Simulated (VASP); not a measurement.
# CaSi2Au2 (I4/mmm) in VASP: a series of runs

CaSi2Au2 is run at these levels: PBEsol; tasks: single point.

Everything below comes from runs of VASP 6.6.1. Logs are shortened: lines on timing, memory, paths and dates and some standing lists are left out, and cuts for length are marked.

## (1) The cell of the first run

Symmetry: I4/mmm, No. 139, tetragonal system. Conventional cell: a = 4.407 Å, b = 4.407 Å, c = 10.105 Å, α = 90.00°, β = 90.00°, γ = 90.00°. Within 4.5 Å of Ca (site symmetry 4/mmm) lie 10 Si at 3.33 to 3.87 Å and 8 Au at 3.35 Å and 4 Ca at 4.41 Å. Si (site symmetry 4mm) has 1 Si at 2.37 Å and 4 Au at 2.58 Å within 3.1 Å. Within 3.4 Å of Au (site symmetry -4m2) lie 4 Si at 2.58 Å and 4 Au at 3.12 Å and 4 Ca at 3.35 Å.

## (2) Single point, PBEsol (19.62 Å³/atom)

File INCAR:

```
SYSTEM = CaSi2Au2
  PREC = Accurate
  ENCUT = 520
  EDIFF = 1E-6
  ISMEAR = 0
  SIGMA = 0.1
  LREAL = .FALSE.
  LASPH = .TRUE.
  NELM = 100
  ALGO = Fast
  ISIF = 2
  LWAVE = .FALSE.
  LCHARG = .FALSE.
  GGA = PS
  NBANDS = 28
```

File KPOINTS:

```
regular mesh
0
G
  12 12 12
  0 0 0
```

File POSCAR:

```
CaSi2Au2
1.0
   -2.2033864239      2.2033864239      5.0525339606
    2.2033864239     -2.2033864239      5.0525339606
    2.2033864239      2.2033864239     -5.0525339606
Ca Si Au
1 2 2
Direct
    0.0000000000      0.0000000000      0.0000000000
    0.3827198333      0.3827198333      0.0000000000
    0.6172801667      0.6172801667      0.0000000000
    0.7500000000      0.2500000000      0.5000000000
    0.2500000000      0.7500000000      0.5000000000
```

Potentials or basis: VASP PAW PBE potentials, release 64 (Ca_sv, Si, Au).

Run with:

```bash
cat potpaw_PBE.64/Ca_sv/POTCAR potpaw_PBE.64/Si/POTCAR potpaw_PBE.64/Au/POTCAR > POTCAR
mpirun -np 1 vasp_std > vasp.out
```

OUTCAR:

```text
SYSTEM = CaSi2Au2
   PREC = Accurate
   ENCUT = 520
   EDIFF = 1E-6
   ISMEAR = 0
   LREAL = .FALSE.
   LASPH = .TRUE.
   NELM = 100
   ISIF = 2
   GGA = PS

 ion  position               nearest neighbor table
   1  0.000  0.000  0.000-   4 3.35   5 3.35   4 3.35   5 3.35   4 3.35   5 3.35   4 3.35   5 3.35

   2  0.383  0.383  0.000-   3 2.37   4 2.58   5 2.58   5 2.58   4 2.58
   3  0.617  0.617  0.000-   2 2.37   4 2.58   5 2.58   4 2.58   5 2.58
   4  0.750  0.250  0.500-   2 2.58   3 2.58   2 2.58   3 2.58   5 3.12   5 3.12   5 3.12   5 3.12
                             1 3.35   1 3.35   1 3.35   1 3.35
   5  0.250  0.750  0.500-   2 2.58   3 2.58   2 2.58   3 2.58   4 3.12   4 3.12   4 3.12   4 3.12
                             1 3.35   1 3.35   1 3.35   1 3.35

  LATTYP: Found a body centered tetragonal cell.
 ALAT       =     4.4067728478
 C/A-ratio  =     2.2930766505

  Lattice vectors:

 A1 = (  -2.2033864239,   2.2033864239,   5.0525339606)
 A2 = (   2.2033864239,  -2.2033864239,   5.0525339606)
 A3 = (   2.2033864239,   2.2033864239,  -5.0525339606)

Analysis of symmetry for initial positions (statically):
=====================================================================
 Subroutine PRICEL returns:
 Original cell was already a primitive cell.

 Routine SETGRP: Setting up the symmetry group for a
 body centered tetragonal supercell.

 Subroutine GETGRP returns: Found 16 space group operations
 (whereof 16 operations were pure point group operations)
 out of a pool of 16 trial point group operations.

The static configuration has the point symmetry D_4h.

Analysis of symmetry for dynamics (positions and initial velocities):
=====================================================================
 Subroutine PRICEL returns:
 Original cell was already a primitive cell.

 Routine SETGRP: Setting up the symmetry group for a
 body centered tetragonal supercell.

 Subroutine GETGRP returns: Found 16 space group operations
 (whereof 16 operations were pure point group operations)
 out of a pool of 16 trial point group operations.

The dynamic configuration has the point symmetry D_4h.

 Subroutine INISYM returns: Found 16 space group operations
 (whereof 16 operations are pure point group operations),
 and found     1 'primitive' translations

----------------------------------------------------------------------------------------

                                     Primitive cell

  volume of cell :      98.1184

  direct lattice vectors                    reciprocal lattice vectors
    -2.203386424  2.203386424  5.052533961     0.000000000  0.226923428  0.098960245
     2.203386424 -2.203386424  5.052533961     0.226923428  0.000000000  0.098960245
     2.203386424  2.203386424 -5.052533961     0.226923428  0.226923428  0.000000000

  length of vectors
     5.936153880  5.936153880  5.936153880     0.247562865  0.247562865  0.320918189

  position of ions in fractional coordinates (direct lattice)
     0.000000000  0.000000000  0.000000000
     0.382719833  0.382719833  0.000000000
     0.617280167  0.617280167  0.000000000
     0.750000000  0.250000000  0.500000000
     0.250000000  0.750000000  0.500000000

  ion indices of the primitive-cell ions
   primitive index   ion index
                 1           1
                 2           2
                 3           3
                 4           4
                 5           5

----------------------------------------------------------------------------------------

 KPOINTS: regular mesh

Automatic generation of k-mesh.
 Grid dimensions read from file:
 generate k-points for:   12   12   12

 Generating k-lattice:

  Cartesian coordinates                     Fractional coordinates (reciprocal lattice)
     0.000000000  0.018910286  0.008246687     0.083333333  0.000000000 -0.000000000
     0.018910286  0.000000000  0.008246687     0.000000000  0.083333333 -0.000000000
     0.018910286  0.018910286  0.000000000     0.000000000  0.000000000  0.083333333

  Length of vectors
     0.020630239  0.020630239  0.026743182

  Shift w.r.t. Gamma in fractional coordinates (k-lattice)
     0.000000000  0.000000000  0.000000000

 Subroutine IBZKPT returns following result:
 ===========================================

 Found    163 irreducible k-points:

 Following reciprocal coordinates:
            Coordinates               Weight
  0.000000  0.000000  0.000000      1.000000
  0.083333  0.000000  0.000000      8.000000
  0.166667  0.000000  0.000000      8.000000
  0.250000  0.000000 -0.000000      8.000000
  0.333333  0.000000 -0.000000      8.000000
  0.416667  0.000000 -0.000000      8.000000
[... 16 lines left out ...]
  0.500000  0.166667 -0.000000     16.000000
 -0.416667  0.166667  0.000000     16.000000
 [... further k-points ...]
   k-points           NKPTS =    163   k-points in BZ     NKDIM =    163   number of bands    NBANDS=     28
   number of dos      NEDOS =    301   number of ions     NIONS =      5
   total plane-waves  NPLWV = 110592
   dimension x,y,z NGX =    48 NGY =   48 NGZ =   48
   dimension x,y,z NGXF=    96 NGYF=   96 NGZF=   96
   ions per type =               1   2   2
   NGX,Y,Z   is equivalent  to a cutoff of  13.44, 13.44, 13.44 a.u.
   NGXF,Y,Z  is equivalent  to a cutoff of  26.89, 26.89, 26.89 a.u.
 SYSTEM =  CaSi2Au2
   PREC   = accura    normal or accurate (medium, high low for compatibility)
   ISTART =      0    job   : 0-new  1-cont  2-samecut
   ICHARG =      2    charge: 1-file 2-atom 10-const
   ISPIN  =      1    spin polarized calculation?
   LNONCOLLINEAR =      F non collinear calculations
   LSORBIT =      F    spin-orbit coupling
   LASPH  =      T    aspherical Exc in radial PAW
   ENCUT  =  520.0 eV  38.22 Ry    6.18 a.u.  11.04 11.04 11.04*2*pi/ulx,y,z
   NELM   =    100;   NELMIN=  2; NELMDL= -5     # of ELM steps
   EDIFF  = 0.1E-05   stopping-criterion for ELM
   LREAL  =      F    real-space projection
   EDIFFG = 0.1E-04   stopping-criterion for IOM
   NSW    =      0    number of steps for IOM
   IBRION =     -1    ionic relax: 0-MD 1-quasi-New 2-CG
   NFREE  =      0    steps in history (QN), initial steepest desc. (CG)
   ISIF   =      2    stress and relaxation
   ISYM   =      2    0-nonsym 1-usesym 2-fastsym
   POTIM  = 0.5000    time-step for ionic-motion
   TEBEG  =    0.0;   TEEND  =   0.0 temperature during run
   PSTRESS=    0.0 pullay stress
   NELECT =      40.0000    total number of electrons
   NUPDOWN=      -1.0000    fix difference up-down
   EMIN   =  10.00;   EMAX   =-10.00  energy-range for DOS
   EFERMI =   0.00;   METHOD = LEGACY
   ISMEAR =     0;   SIGMA  =   0.10  broadening in eV -4-tet -1-fermi 0-gaus
   EFERMI_NEDOS =   21; number of points for ismear=-14 and -15
   IALGO  =     68    algorithm
   IMIX   =      4    mixing-type and parameters
     AMIX     =   0.40;   BMIX     =  1.00
     AMIX_MAG =   1.60;   BMIX_MAG =  1.00
  volume/ion in A,a.u.               =      19.62       132.43
  Fermi-wavevector in a.u.,A,eV,Ry     =   1.213886  2.293912 20.048452  1.473520
  Thomas-Fermi vector in A             =   2.349324
   LORBIT       =      0    0 simple, 1 ext, 2 COOP (PROOUT), +10 PAW based schemes
   GGA     = PS    functional components
   LHFCALC =     F    Hartree Fock is set to
   AEXX    =    0.0000 exact exchange contribution
   IVDW    =     0    specifies the selected vdW correction
   LEPSILON=     F    determine dielectric tensor
   LRPA    =     F    only Hartree local field effects (RPA)
 non-spin polarized calculation
 RMM-DIIS sequential band-by-band and
 Gauss-broadening in eV      SIGMA  =   0.10
  energy-cutoff  :      520.00
  volume of cell :       98.12
 maximum number of plane-waves:      2678
 NGX is ok and might be reduce to    48
   NGX = 23   NGY = 23   NGZ = 23

 number of electron      40.0000000 magnetization

 Free energy of the ion-electron system (eV)
  ---------------------------------------------------
  ext. energy  EPLUGINS =         0.00000000
  ---------------------------------------------------
  free energy    TOTEN  =       -24.12183019 eV

  energy without entropy =      -24.11347384  energy(sigma->0) =      -24.11765202

 E-fermi :   7.0252     XC(G=0): -10.8352

 val. band max:        7.0195342270   @ k =   0.4167   0.1667   0.0000
 cond. band min:       7.0291237693   @ k =  -0.2500   0.4167   0.1667
 fundamental gap:      0.0095895423
 Fermi energy:         7.0251962556

 k-point     1 :       0.0000    0.0000    0.0000
  band No.  band energies     occupation
      1     -33.8557      2.00000
      2     -14.9608      2.00000
      3     -14.9476      2.00000
      4     -14.9476      2.00000
      5      -3.9968      2.00000
      6      -1.2657      2.00000
[... 20 lines left out ...]
     27      11.7375      0.00000
     28      11.9743      0.00000

 k-point     2 :       0.0833    0.0000    0.0000
  band No.  band energies     occupation
      1     -33.8556      2.00000
      2     -14.9607      2.00000
      3     -14.9496      2.00000
      4     -14.9474      2.00000
      5      -3.9383      2.00000
      6      -1.2633      2.00000
[... 20 lines left out ...]
     27      11.0220      0.00000
     28      11.9161      0.00000

 k-point     3 :       0.1667    0.0000    0.0000
  band No.  band energies     occupation
      1     -33.8554      2.00000
      2     -14.9607      2.00000
      3     -14.9551      2.00000
      4     -14.9467      2.00000
      5      -3.7684      2.00000
      6      -1.2627      2.00000
[... 20 lines left out ...]
     27      11.1241      0.00000
     28      11.7236      0.00000

 k-point     4 :       0.2500    0.0000   -0.0000
  band No.  band energies     occupation
      1     -33.8552      2.00000
      2     -14.9628      2.00000
      3     -14.9603      2.00000
      4     -14.9459      2.00000
      5      -3.5047      2.00000
      6      -1.2840      2.00000
[... 578 lines left out ...]
     27      11.7314      0.00000
     28      11.8744      0.00000

 k-point    23 :       0.5000    0.1667   -0.0000
  band No.  band energies     occupation
      1     -33.8544      2.00000
      2     -14.9760      2.00000
      3     -14.9593      2.00000
      4     -14.9510      2.00000
      5      -2.6630      2.00000
      6      -1.3710      2.00000
[... 20 lines left out ...]
     27      11.7229      0.00000
     28      11.9832      0.00000

 k-point    24 :      -0.4167    0.1667    0.0000
  band No.  band energies     occupation
      1     -33.8545      2.00000
      2     -14.9741      2.00000
      3     -14.9591      2.00000
      4     -14.9513      2.00000
      5      -2.8478      2.00000
      6      -1.2045      2.00000
[... 20 lines left out ...]
     27      11.6464      0.00000
     28      12.2177      0.00000

 [... further k-points ...]

------------------------ aborting loop because EDIFF is reached ----------------------------------------

  FORCE on cell =-STRESS in cart. coord.  units (eV):
  Direction    XX          YY          ZZ          XY          YZ          ZX
  --------------------------------------------------------------------------------------
  -------------------------------------------------------------------------------------
  Total       -3.2548656     -3.2548656     -3.2338366      0.0000000      0.0000000     -0.0000000
  in kB      -53.1487526    -53.1487526    -52.8053695      0.0000000      0.0000000     -0.0000000
  external PRESSURE =     -53.0342916 kB  Pullay stress =       0.0000000 kB

 VOLUME and BASIS-vectors are now :
 -----------------------------------------------------------------------------
  energy-cutoff  :      520.00
  volume of cell :       98.12
      direct lattice vectors                 reciprocal lattice vectors
    -2.203386424  2.203386424  5.052533961     0.000000000  0.226923428  0.098960245
     2.203386424 -2.203386424  5.052533961     0.226923428  0.000000000  0.098960245
     2.203386424  2.203386424 -5.052533961     0.226923428  0.226923428  0.000000000

 POSITION                                       TOTAL-FORCE (eV/Angst)
 -----------------------------------------------------------------------------------
      0.00000      0.00000      0.00000        -0.000000     -0.000000     -0.000000
      0.00000      0.00000      3.86741         0.000000      0.000000     -0.019770
      0.00000      0.00000      6.23766        -0.000000     -0.000000      0.019770
     -0.00000      2.20339      2.52627        -0.000000     -0.000000      0.000000
      2.20339     -0.00000      2.52627        -0.000000     -0.000000     -0.000000
 -----------------------------------------------------------------------------------
    total drift:                                0.000000     -0.000000      0.000000

  FREE ENERGIE OF THE ION-ELECTRON SYSTEM (eV)
  ---------------------------------------------------
  free  energy   TOTEN  =       -24.1218301905 eV

  energy  without entropy=      -24.1134738434  energy(sigma->0) =      -24.11765202
```

Wall time 8.3 min (1 thread of Intel Xeon 6975P-C (Granite Rapids), shared host); peak memory 0.64 GiB.

What came out:

```
Free energy            : -24.1218 eV
Pressure               : -5.3 GPa
Largest force          : 0.020 eV/Å
Band gap on the k mesh : zero (bands 20 and 21 overlap by 3.14 eV)
```

Forces on the atoms (eV/Å):
```
Ca   0.000  0.000  0.000
Si   0.000  0.000 -0.020
Si   0.000  0.000  0.020
Au   0.000  0.000  0.000
Au   0.000  0.000  0.000
```

Caveat: the cell stands under tension; the PAW data sets were made with another functional, which shifts forces and pressure a little; spin-orbit coupling is left out, which moves the levels of the heavy elements.

## (3) Single point, PBEsol (20.36 Å³/atom)

This run uses another cell than the first one, of 20.36 Å³/atom.

File INCAR:

```
SYSTEM = CaSi2Au2
PREC = Accurate
ENCUT = 520
EDIFF = 1E-7
ISMEAR = 0
SIGMA = 0.1
LREAL = .False.
LASPH = .True.
NELM = 60
ALGO = Fast
ISIF = 2
LWAVE = .False.
LCHARG = .True.
GGA = PS
LELF = .True.
LVHAR = .True.
NBANDS = 28
```

File KPOINTS:

```
regular mesh
0
Gamma
  12 12 12
  0 0 0
```

File POSCAR:

```
CaSi2Au2
1.0
   -2.2373025141      2.2373025141      5.0854334847
    2.2373025141     -2.2373025141      5.0854334847
    2.2373025141      2.2373025141     -5.0854334847
Ca Si Au
1 2 2
Direct
    0.0000000000      0.0000000000      0.0000000000
    0.3814033879      0.3814033879      0.0000000000
    0.6185966121      0.6185966121      0.0000000000
    0.7500000000      0.2500000000      0.5000000000
    0.2500000000      0.7500000000      0.5000000000
```

Potentials or basis: VASP PAW PBE potentials, release 64 (Ca_sv, Si, Au).

Run with:

```bash
cat potpaw_PBE.64/Ca_sv/POTCAR potpaw_PBE.64/Si/POTCAR potpaw_PBE.64/Au/POTCAR > POTCAR
mpirun -np 1 vasp_std > vasp.out
```

Wall time 10 min (1 thread of Intel Xeon 6975P-C (Granite Rapids), shared host); peak memory 0.66 GiB.

It converged, with:

```
Free energy            : -23.9705 eV
Pressure               : -7.9 GPa
Largest force          : 0.018 eV/Å
Band gap on the k mesh : zero (bands 20 and 21 overlap by 2.91 eV)
```

Forces in eV/Å, atoms in the order of the input:
```
Ca   0.000  0.000  0.000
Si   0.000  0.000 -0.018
Si   0.000  0.000  0.018
Au   0.000  0.000  0.000
Au   0.000  0.000  0.000
```

Levels at points of the mesh, in eV from the Fermi level:
| k point | band 18 | band 19 | band 20 | band 21 | band 22 | band 23 |
| --- | --- | --- | --- | --- | --- | --- |
| (0.00, 0.00, 0.00) | -1.43 | -1.43 | 0.61 | 0.67 | 0.75 | 0.75 |
| (0.50, 0.00, 0.00) | -2.31 | -0.50 | 0.76 | 1.54 | 1.63 | 2.16 |
| (0.50, 0.50, 0.00) | -2.61 | -2.52 | -2.41 | -0.77 | 2.53 | 2.74 |
| (0.50, 0.50, 0.50) | -1.96 | -0.26 | 0.11 | 1.87 | 2.26 | 3.05 |

Caveat: the cell stands under tension; the PAW data sets were made with another functional, which shifts forces and pressure a little; spin-orbit coupling is left out, which moves the levels of the heavy elements.
